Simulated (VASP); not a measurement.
# TlIO3 (R3m) in VASP: further runs

TlIO3 is run at these levels: r2SCAN; tasks: single point.

Everything below comes from runs of VASP 6.6.1. Logs are shortened: lines on timing, memory, paths and dates and some standing lists are left out, and cuts for length are marked.

### Step 1. The cell of the first run

The structure is trigonal, space group R3m (No. 160). Conventional cell: a = 6.258 Å, b = 6.258 Å, c = 7.863 Å, α = 90.00°, β = 90.00°, γ = 120.00°. Tl (site symmetry 3m) has 12 O at 2.94 to 3.49 Å and 8 I at 3.83 to 3.96 Å within 4.0 Å. Within 2.4 Å of I (site symmetry 3m) lie 3 O at 1.82 Å. Within 2.4 Å of O (site symmetry m) lie 1 I at 1.82 Å.

### Step 2. Single point, r2SCAN

POSCAR

```
TlIO3
1.0
    3.1290862251      1.8065787744      2.6208670418
   -3.1290862251      1.8065787744      2.6208670418
    0.0000000000     -3.6131575487      2.6208670418
Tl I O
1 1 3
Direct
    0.0045146914      0.0045146914      0.0045146914
    0.5012591162      0.5012591162      0.5012591162
    0.9070071773      0.4624595126      0.4624595126
    0.4624595126      0.9070071773      0.4624595126
    0.4624595126      0.4624595126      0.9070071773
```

INCAR.step1

```
SYSTEM = TlIO3
PREC     = Accurate       ! precision mode
ENCUT    = 520            ! plane-wave cutoff, eV
ISMEAR   = 0              ! smearing method
SIGMA    = 0.01           ! smearing width, eV
LREAL    = .FALSE.        ! projectors in reciprocal space
LASPH    = .TRUE.         ! aspherical terms in the spheres
NELM     = 100            ! most SCF steps
NBANDS   = 27             ! bands
GGA      = PE             ! functional
ALGO     = Normal         ! electronic algorithm
EDIFF    = 1E-4           ! SCF threshold, eV
LWAVE    = .TRUE.         ! write WAVECAR
LCHARG   = .FALSE.        ! write CHGCAR
```

INCAR.step2

```
SYSTEM = TlIO3
PREC     = Accurate       ! precision mode
ENCUT    = 520            ! plane-wave cutoff, eV
EDIFF    = 1E-7           ! SCF threshold, eV
ISMEAR   = 0              ! smearing method
SIGMA    = 0.01           ! smearing width, eV
LREAL    = .FALSE.        ! projectors in reciprocal space
LASPH    = .TRUE.         ! aspherical terms in the spheres
NELM     = 100            ! most SCF steps
ALGO     = Normal         ! electronic algorithm
ISIF     = 2              ! what is computed and relaxed
LWAVE    = .FALSE.        ! write WAVECAR
LCHARG   = .TRUE.         ! write CHGCAR
METAGGA  = R2SCAN         ! meta-GGA
LMIXTAU  = .TRUE.       
LELF     = .TRUE.         ! ELF
LVHAR    = .TRUE.       
NBANDS   = 27             ! bands
ISTART   = 1
```

KPOINTS

```
Automatic mesh
0
G
  4 4 4
  0 0 0
```

Potentials or basis: VASP PAW PBE potentials, release 64 (Tl_d, I, O).

Started as:

```bash
cat potpaw_PBE.64/Tl_d/POTCAR potpaw_PBE.64/I/POTCAR potpaw_PBE.64/O/POTCAR > POTCAR
cp INCAR.step1 INCAR
mpirun -np 1 vasp_std > vasp.out
cp INCAR.step2 INCAR
mpirun -np 1 vasp_std > vasp.out
```

OUTCAR:

```text
SYSTEM = TlIO3
   PREC = Accurate
   ENCUT = 520
   EDIFF = 1E-7
   ISMEAR = 0
   LREAL = .FALSE.
   LASPH = .TRUE.
   NELM = 100
   ISIF = 2
   METAGGA = R2SCAN
   ISTART = 1

 ion  position               nearest neighbor table
   1  0.005  0.005  0.005-   3 2.94   4 2.94   5 2.94   2 3.83   2 3.83   2 3.83   2 3.85   2 3.85
                             2 3.85
   2  0.501  0.501  0.501-   5 1.82   4 1.82   3 1.82   5 2.67   4 2.67   3 2.67   1 3.83   1 3.83
                             1 3.83   1 3.85   1 3.85   1 3.85
   3  0.907  0.462  0.462-   2 1.82   2 2.67   1 2.94
   4  0.462  0.907  0.462-   2 1.82   2 2.67   1 2.94
   5  0.462  0.462  0.907-   2 1.82   2 2.67   1 2.94

  LATTYP: Found a trigonal (rhomboedric) cell.
 ALAT       =     4.4636141772
 COS(alpha) =     0.0171397741

  Lattice vectors:

 A1 = (   3.1290862251,   1.8065787744,   2.6208670418)
 A2 = (  -3.1290862251,   1.8065787744,   2.6208670418)
 A3 = (   0.0000000000,  -3.6131575487,   2.6208670418)

Analysis of symmetry for initial positions (statically):
=====================================================================
 Subroutine PRICEL returns:
 Original cell was already a primitive cell.

 Routine SETGRP: Setting up the symmetry group for a
 trigonal (rhombohedral) supercell.

 Subroutine GETGRP returns: Found  6 space group operations
 (whereof  6 operations were pure point group operations)
 out of a pool of 12 trial point group operations.

The static configuration has the point symmetry C_3v.

Analysis of symmetry for dynamics (positions and initial velocities):
=====================================================================
 Subroutine PRICEL returns:
 Original cell was already a primitive cell.

 Routine SETGRP: Setting up the symmetry group for a
 trigonal (rhombohedral) supercell.

 Subroutine GETGRP returns: Found  6 space group operations
 (whereof  6 operations were pure point group operations)
 out of a pool of 12 trial point group operations.

The dynamic configuration has the point symmetry C_3v.

 Subroutine INISYM returns: Found  6 space group operations
 (whereof  6 operations are pure point group operations),
 and found     1 'primitive' translations

----------------------------------------------------------------------------------------

                                     Primitive cell

[... 84 lines left out ...]
   EDIFF  = 0.1E-06   stopping-criterion for ELM
   LREAL  =      F    real-space projection
   EDIFFG = 0.1E-05   stopping-criterion for IOM
   NSW    =      0    number of steps for IOM
   IBRION =     -1    ionic relax: 0-MD 1-quasi-New 2-CG
   NFREE  =      0    steps in history (QN), initial steepest desc. (CG)
   ISIF   =      2    stress and relaxation
   ISYM   =      2    0-nonsym 1-usesym 2-fastsym
   POTIM  = 0.5000    time-step for ionic-motion
   TEBEG  =    0.0;   TEEND  =   0.0 temperature during run
   PSTRESS=    0.0 pullay stress
   NELECT =      38.0000    total number of electrons
   NUPDOWN=      -1.0000    fix difference up-down
   EMIN   =  10.00;   EMAX   =-10.00  energy-range for DOS
   EFERMI =   0.00;   METHOD = LEGACY
   ISMEAR =     0;   SIGMA  =   0.01  broadening in eV -4-tet -1-fermi 0-gaus
   EFERMI_NEDOS =   21; number of points for ismear=-14 and -15
   IALGO  =     38    algorithm
   IMIX   =      4    mixing-type and parameters
     AMIX     =   0.40;   BMIX     =  1.00
     AMIX_MAG =   1.60;   BMIX_MAG =  1.00
  volume/ion in A,a.u.               =      17.78       119.98
  Fermi-wavevector in a.u.,A,eV,Ry     =   1.233235  2.330476 20.692670  1.520868
  Thomas-Fermi vector in A             =   2.367973
   LORBIT       =      0    0 simple, 1 ext, 2 COOP (PROOUT), +10 PAW based schemes
   METAGGA = R2SCAN    functional components
   LHFCALC =     F    Hartree Fock is set to
   AEXX    =    0.0000 exact exchange contribution
   IVDW    =     0    specifies the selected vdW correction
   LEPSILON=     F    determine dielectric tensor
   LRPA    =     F    only Hartree local field effects (RPA)
 non-spin polarized calculation
 Gauss-broadening in eV      SIGMA  =   0.01
  energy-cutoff  :      520.00
  volume of cell :       88.89
 maximum number of plane-waves:      2427
 NGX is ok and might be reduce to    36
   NGX = 17   NGY = 17   NGZ = 17

 number of electron      37.9999998 magnetization

 Free energy of the ion-electron system (eV)
  ---------------------------------------------------
  ext. energy  EPLUGINS =         0.00000000
  ---------------------------------------------------
  free energy    TOTEN  =       -98.63058238 eV

  energy without entropy =      -98.63058238  energy(sigma->0) =      -98.63058238

 E-fermi :   3.2179     XC(G=0): -10.2151

 val. band max:        3.1335868405   @ k =   0.5000   0.5000   0.5000
 cond. band min:       6.0779030595   @ k =   0.5000   0.5000   0.5000
 fundamental gap:      2.9443162190
 Fermi energy:         3.2178883338

 k-point     1 :       0.0000    0.0000    0.0000
  band No.  band energies     occupation
      1     -18.1362      2.00000
      2     -15.1618      2.00000
      3     -15.1618      2.00000
      4      -6.4800      2.00000
      5      -6.2553      2.00000
      6      -6.2553      2.00000
[... 379 lines left out ...]
     26      16.8660      0.00000
     27      17.2427      0.00000

------------------------ aborting loop because EDIFF is reached ----------------------------------------

  FORCE on cell =-STRESS in cart. coord.  units (eV):
  Direction    XX          YY          ZZ          XY          YZ          ZX
  --------------------------------------------------------------------------------------
  -------------------------------------------------------------------------------------
  Total        0.4017099      0.4017099      0.5082251      0.0000000      0.0000000      0.0000000
  in kB        7.2402308      7.2402308      9.1600115      0.0000000      0.0000000      0.0000000
  external PRESSURE =       7.8801577 kB  Pullay stress =       0.0000000 kB

 VOLUME and BASIS-vectors are now :
 -----------------------------------------------------------------------------
  energy-cutoff  :      520.00
  volume of cell :       88.89
      direct lattice vectors                 reciprocal lattice vectors
     3.129086225  1.806578774  2.620867042     0.159791058  0.092255411  0.127184374
    -3.129086225  1.806578774  2.620867042    -0.159791058  0.092255411  0.127184374
     0.000000000 -3.613157549  2.620867042     0.000000000 -0.184510821  0.127184374

 POSITION                                       TOTAL-FORCE (eV/Angst)
 -----------------------------------------------------------------------------------
      0.00000      0.00000      0.03550        -0.000000      0.000000      0.001526
      0.00000      0.00000      3.94120        -0.000000      0.000000      0.094154
      1.39103      0.80311      4.80124        -0.095111     -0.054912     -0.031893
     -1.39103      0.80311      4.80124         0.095111     -0.054912     -0.031893
      0.00000     -1.60622      4.80124        -0.000000      0.109824     -0.031893
 -----------------------------------------------------------------------------------
    total drift:                                0.000000      0.000000     -0.000560

  FREE ENERGIE OF THE ION-ELECTRON SYSTEM (eV)
  ---------------------------------------------------
  free  energy   TOTEN  =       -98.6305823804 eV

  energy  without entropy=      -98.6305823804  energy(sigma->0) =      -98.63058238
```

OUTCAR.step1:

```text
SYSTEM = TlIO3
   PREC = Accurate
   ENCUT = 520
   ISMEAR = 0
   LREAL = .FALSE.
   LASPH = .TRUE.
[... 612 lines left out ...]
      1.39103      0.80311      4.80124         0.429346      0.247883      0.264631
     -1.39103      0.80311      4.80124        -0.429346      0.247883      0.264631
      0.00000     -1.60622      4.80124         0.000000     -0.495766      0.264631
 -----------------------------------------------------------------------------------
    total drift:                                0.000000      0.000000      0.001218

  FREE ENERGIE OF THE ION-ELECTRON SYSTEM (eV)
  ---------------------------------------------------
  free  energy   TOTEN  =       -21.2922843793 eV

  energy  without entropy=      -21.2922843793  energy(sigma->0) =      -21.29228438
```

Wall time 3.1 min (1 thread of Intel Xeon 8259CL, shared host); peak memory 0.23 GiB.

What came out:

- Free energy: -98.6306 eV
- Pressure: 0.8 GPa
- Largest force: 0.114 eV/Å
- Band gap on the k mesh: 2.94 eV

Forces on the atoms (eV/Å):
```
Tl   0.000  0.000  0.002
I    0.000  0.000  0.094
O   -0.095 -0.055 -0.032
O    0.095 -0.055 -0.032
O    0.000  0.110 -0.032
```

Caveat: the PAW data sets were made with another functional, which shifts forces and pressure a little; spin-orbit coupling is left out, which moves the levels of the heavy elements.

### Step 3. Single point, r2SCAN

POSCAR is that of step 2.

INCAR.step1

```
ALGO = Normal
EDIFF = 1E-4
ENCUT = 520
GGA = PE
ISMEAR = -5
LASPH = True
LCHARG = False
LREAL = False
LWAVE = True
NBANDS = 27
NELM = 100
PREC = Accurate
SIGMA = 0.1
```

INCAR.step2

```
ALGO = Normal
EDIFF = 1E-6
ENCUT = 520
ISIF = 2
ISMEAR = -5
ISTART = 1
LASPH = True
LCHARG = False
LMIXTAU = True
LREAL = False
LWAVE = False
METAGGA = R2SCAN
NBANDS = 27
NELM = 100
PREC = Accurate
SIGMA = 0.1
```

KPOINTS

```
k-points
0
Gamma
  4 4 4
```

Potentials or basis: VASP PAW PBE potentials, release 64 (Tl_d, I, O).

Started as:

```bash
cat potpaw_PBE.64/Tl_d/POTCAR potpaw_PBE.64/I/POTCAR potpaw_PBE.64/O/POTCAR > POTCAR
cp INCAR.step1 INCAR
mpirun -np 1 vasp_std > vasp.out
cp INCAR.step2 INCAR
mpirun -np 1 vasp_std > vasp.out
```

Run time: 3.9 min. Hardware: 1 thread of Intel Xeon 8259CL, shared host; peak memory 0.23 GiB.

The run converged. Its results:

| Item | Value |
| --- | --- |
| Free energy | -98.6306 eV |
| Pressure | 0.8 GPa |
| Largest force | 0.114 eV/Å |
| Band gap on the k mesh | 2.94 eV |

Forces on the atoms (eV/Å):
```
Tl   0.000  0.000  0.001
I    0.000  0.000  0.095
O   -0.095 -0.055 -0.032
O    0.095 -0.055 -0.032
O    0.000  0.110 -0.032
```

Stress tensor (GPa, compression positive):
```
0.73 0.00 0.00
0.00 0.73 0.00
0.00 0.00 0.93
```

Levels at points of the mesh, in eV from the valence-band top:
```csv
k point,band 15,band 16,band 17,band 18,band 19,band 20,band 21,band 22,band 23,band 24
"(0.00, 0.00, 0.00)",-1.85,-1.66,-1.66,-1.57,-1.33,7.09,7.31,7.31,7.74,7.74
"(0.50, 0.00, 0.00)",-1.87,-1.49,-1.31,-1.26,-0.22,4.40,4.68,6.85,7.04,7.38
"(0.50, 0.50, 0.00)",-1.82,-1.68,-0.90,-0.88,-0.24,3.67,4.35,5.96,6.06,6.62
"(0.50, 0.50, 0.50)",-2.43,-1.11,-1.11,-0.78,0.00,2.94,2.94,4.25,6.69,6.69
```

Caveat: the PAW data sets were made with another functional, which shifts forces and pressure a little; spin-orbit coupling is left out, which moves the levels of the heavy elements.
